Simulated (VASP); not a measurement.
Set up this calculation in VASP 6.6.1, as the native input.

```yaml
Task: electrostatic potential
Functional: SCAN
Dispersion: D4
Potentials_or_basis: VASP PAW PBE potentials, release 64 (Bi_d, La)
Cutoff: 520 eV
k_mesh: 4 × 4 × 4
Occupations: methfessel-paxton, width 0.2 eV
Spin: no spin polarisation
Further_INCAR_settings: ALGO = Normal; EDIFF = 1e-06
```

The structure of LaBi lies in LaBi.cif:

```cif
data_LaBi
_cell_length_a 7.07193187
_cell_length_b 7.07193187
_cell_length_c 7.07193187
_cell_angle_alpha 90.00000000
_cell_angle_beta 90.00000000
_cell_angle_gamma 90.00000000
_space_group_name_H-M_alt 'Fm-3m'
_space_group_name_Hall '-F 4 2 3'
_space_group_IT_number 225
loop_
_space_group_symop_operation_xyz
'x,y,z'
'-x,-y,-z'
'-y,x,z'
'y,-x,-z'
'-x,-y,z'
'x,y,-z'
'y,-x,z'
'-y,x,-z'
'x,-y,-z'
'-x,y,z'
'-y,-x,-z'
'y,x,z'
'-x,y,-z'
'x,-y,z'
'y,x,-z'
'-y,-x,z'
'z,x,y'
'-z,-x,-y'
'z,-y,x'
'-z,y,-x'
'z,-x,-y'
'-z,x,y'
'z,y,-x'
'-z,-y,x'
'-z,x,-y'
'z,-x,y'
'-z,-y,-x'
'z,y,x'
'-z,-x,y'
'z,x,-y'
'-z,y,x'
'z,-y,-x'
'y,z,x'
'-y,-z,-x'
'x,z,-y'
'-x,-z,y'
'-y,z,-x'
'y,-z,x'
'-x,z,y'
'x,-z,-y'
'-y,-z,x'
'y,z,-x'
'-x,-z,-y'
'x,z,y'
'y,-z,-x'
'-y,z,x'
'x,-z,y'
'-x,z,-y'
'x,y+1/2,z+1/2'
'-x,-y+1/2,-z+1/2'
'-y,x+1/2,z+1/2'
'y,-x+1/2,-z+1/2'
'-x,-y+1/2,z+1/2'
'x,y+1/2,-z+1/2'
'y,-x+1/2,z+1/2'
'-y,x+1/2,-z+1/2'
'x,-y+1/2,-z+1/2'
'-x,y+1/2,z+1/2'
'-y,-x+1/2,-z+1/2'
'y,x+1/2,z+1/2'
'-x,y+1/2,-z+1/2'
'x,-y+1/2,z+1/2'
'y,x+1/2,-z+1/2'
'-y,-x+1/2,z+1/2'
'z,x+1/2,y+1/2'
'-z,-x+1/2,-y+1/2'
'z,-y+1/2,x+1/2'
'-z,y+1/2,-x+1/2'
'z,-x+1/2,-y+1/2'
'-z,x+1/2,y+1/2'
'z,y+1/2,-x+1/2'
'-z,-y+1/2,x+1/2'
'-z,x+1/2,-y+1/2'
'z,-x+1/2,y+1/2'
'-z,-y+1/2,-x+1/2'
'z,y+1/2,x+1/2'
'-z,-x+1/2,y+1/2'
'z,x+1/2,-y+1/2'
'-z,y+1/2,x+1/2'
'z,-y+1/2,-x+1/2'
'y,z+1/2,x+1/2'
'-y,-z+1/2,-x+1/2'
'x,z+1/2,-y+1/2'
'-x,-z+1/2,y+1/2'
'-y,z+1/2,-x+1/2'
'y,-z+1/2,x+1/2'
'-x,z+1/2,y+1/2'
'x,-z+1/2,-y+1/2'
'-y,-z+1/2,x+1/2'
'y,z+1/2,-x+1/2'
'-x,-z+1/2,-y+1/2'
'x,z+1/2,y+1/2'
'y,-z+1/2,-x+1/2'
'-y,z+1/2,x+1/2'
'x,-z+1/2,y+1/2'
'-x,z+1/2,-y+1/2'
'x+1/2,y,z+1/2'
'-x+1/2,-y,-z+1/2'
'-y+1/2,x,z+1/2'
'y+1/2,-x,-z+1/2'
'-x+1/2,-y,z+1/2'
'x+1/2,y,-z+1/2'
'y+1/2,-x,z+1/2'
'-y+1/2,x,-z+1/2'
'x+1/2,-y,-z+1/2'
'-x+1/2,y,z+1/2'
'-y+1/2,-x,-z+1/2'
'y+1/2,x,z+1/2'
'-x+1/2,y,-z+1/2'
'x+1/2,-y,z+1/2'
'y+1/2,x,-z+1/2'
'-y+1/2,-x,z+1/2'
'z+1/2,x,y+1/2'
'-z+1/2,-x,-y+1/2'
'z+1/2,-y,x+1/2'
'-z+1/2,y,-x+1/2'
'z+1/2,-x,-y+1/2'
'-z+1/2,x,y+1/2'
'z+1/2,y,-x+1/2'
'-z+1/2,-y,x+1/2'
'-z+1/2,x,-y+1/2'
'z+1/2,-x,y+1/2'
'-z+1/2,-y,-x+1/2'
'z+1/2,y,x+1/2'
'-z+1/2,-x,y+1/2'
'z+1/2,x,-y+1/2'
'-z+1/2,y,x+1/2'
'z+1/2,-y,-x+1/2'
'y+1/2,z,x+1/2'
'-y+1/2,-z,-x+1/2'
'x+1/2,z,-y+1/2'
'-x+1/2,-z,y+1/2'
'-y+1/2,z,-x+1/2'
'y+1/2,-z,x+1/2'
'-x+1/2,z,y+1/2'
'x+1/2,-z,-y+1/2'
'-y+1/2,-z,x+1/2'
'y+1/2,z,-x+1/2'
'-x+1/2,-z,-y+1/2'
'x+1/2,z,y+1/2'
'y+1/2,-z,-x+1/2'
'-y+1/2,z,x+1/2'
'x+1/2,-z,y+1/2'
'-x+1/2,z,-y+1/2'
'x+1/2,y+1/2,z'
'-x+1/2,-y+1/2,-z'
'-y+1/2,x+1/2,z'
'y+1/2,-x+1/2,-z'
'-x+1/2,-y+1/2,z'
'x+1/2,y+1/2,-z'
'y+1/2,-x+1/2,z'
'-y+1/2,x+1/2,-z'
'x+1/2,-y+1/2,-z'
'-x+1/2,y+1/2,z'
'-y+1/2,-x+1/2,-z'
'y+1/2,x+1/2,z'
'-x+1/2,y+1/2,-z'
'x+1/2,-y+1/2,z'
'y+1/2,x+1/2,-z'
'-y+1/2,-x+1/2,z'
'z+1/2,x+1/2,y'
'-z+1/2,-x+1/2,-y'
'z+1/2,-y+1/2,x'
'-z+1/2,y+1/2,-x'
'z+1/2,-x+1/2,-y'
'-z+1/2,x+1/2,y'
'z+1/2,y+1/2,-x'
'-z+1/2,-y+1/2,x'
'-z+1/2,x+1/2,-y'
'z+1/2,-x+1/2,y'
'-z+1/2,-y+1/2,-x'
'z+1/2,y+1/2,x'
'-z+1/2,-x+1/2,y'
'z+1/2,x+1/2,-y'
'-z+1/2,y+1/2,x'
'z+1/2,-y+1/2,-x'
'y+1/2,z+1/2,x'
'-y+1/2,-z+1/2,-x'
'x+1/2,z+1/2,-y'
'-x+1/2,-z+1/2,y'
'-y+1/2,z+1/2,-x'
'y+1/2,-z+1/2,x'
'-x+1/2,z+1/2,y'
'x+1/2,-z+1/2,-y'
'-y+1/2,-z+1/2,x'
'y+1/2,z+1/2,-x'
'-x+1/2,-z+1/2,-y'
'x+1/2,z+1/2,y'
'y+1/2,-z+1/2,-x'
'-y+1/2,z+1/2,x'
'x+1/2,-z+1/2,y'
'-x+1/2,z+1/2,-y'
loop_
_atom_site_label
_atom_site_type_symbol
_atom_site_symmetry_multiplicity
_atom_site_Wyckoff_symbol
_atom_site_fract_x
_atom_site_fract_y
_atom_site_fract_z
_atom_site_occupancy
Bi1 Bi 4 b 0.5000000000 0.0000000000 0.0000000000 1
La1 La 4 a 0.0000000000 0.0000000000 0.0000000000 1
```

The structure of LaBi lies in POSCAR:

```
Bi La
 1.0000000000000000
     7.0719318700000002    0.0000000000000000    0.0000000000000000
     0.0000000000000000    7.0719318700000002    0.0000000000000000
     0.0000000000000000    0.0000000000000000    7.0719318700000002
 Bi  La 
   4   4
Cartesian
  3.5359659349999997  0.0000000000000000  0.0000000000000000
  0.0000000000000000  3.5359659349999997  0.0000000000000000
  0.0000000000000000  0.0000000000000000  3.5359659349999997
  3.5359659349999997  3.5359659350000001  3.5359659350000001
  0.0000000000000000  0.0000000000000000  0.0000000000000000
  0.0000000000000000  3.5359659350000001  3.5359659350000001
  3.5359659350000001  0.0000000000000000  3.5359659350000001
  3.5359659350000001  3.5359659350000001  0.0000000000000000
```

The cell isn't the ideal one: volume scaled by 1.25.

These files were run (other wordings do the same):

INCAR

```
SYSTEM = LaBi
ALGO     = Normal         ! electronic algorithm
EDIFF    = 1E-6           ! SCF threshold, eV
ENCUT    = 520            ! plane-wave cutoff, eV
ISIF     = 2              ! what is computed and relaxed
ISMEAR   = 1              ! smearing method
IVDW     = 13             ! dispersion correction
LASPH    = .True.         ! aspherical terms in the spheres
LCHARG   = .True.         ! write CHGCAR
LMIXTAU  = .True.       
LREAL    = .False.        ! projectors in reciprocal space
LVHAR    = .True.       
LWAVE    = .False.        ! write WAVECAR
METAGGA  = SCAN           ! meta-GGA
NELM     = 80             ! most SCF steps
PREC     = Accurate       ! precision mode
SIGMA    = 0.2            ! smearing width, eV
```

KPOINTS

```
k-points
0
Gamma
  4 4 4
  0 0 0
```

Potentials or basis: VASP PAW PBE potentials, release 64 (Bi_d, La).

The run is started by

```sh
$ ase convert -i cif -o vasp LaBi.cif POSCAR
$ cat potpaw_PBE.64/Bi_d/POTCAR potpaw_PBE.64/La/POTCAR > POTCAR
$ mpirun -np 1 vasp_std > vasp.out
```

Results of the run:

```json
{
 "Pressure": "-7.1 GPa",
 "Band gap on the k mesh": "none (metal or under the smearing width)",
 "Dispersion energy per atom": "-0.082 eV"
}
```

Caveat: the PAW data sets were made with another functional, which shifts forces and pressure a little; spin-orbit coupling is left out, which moves the levels of the heavy elements; pairwise dispersion overbinds metals, which lowers pressure and volume.

Wall time 27 min on 1 thread of Intel(R) Xeon(R) Platinum 8488C (Sapphire Rapids), with other jobs on the host, peak memory 0.49 GiB.
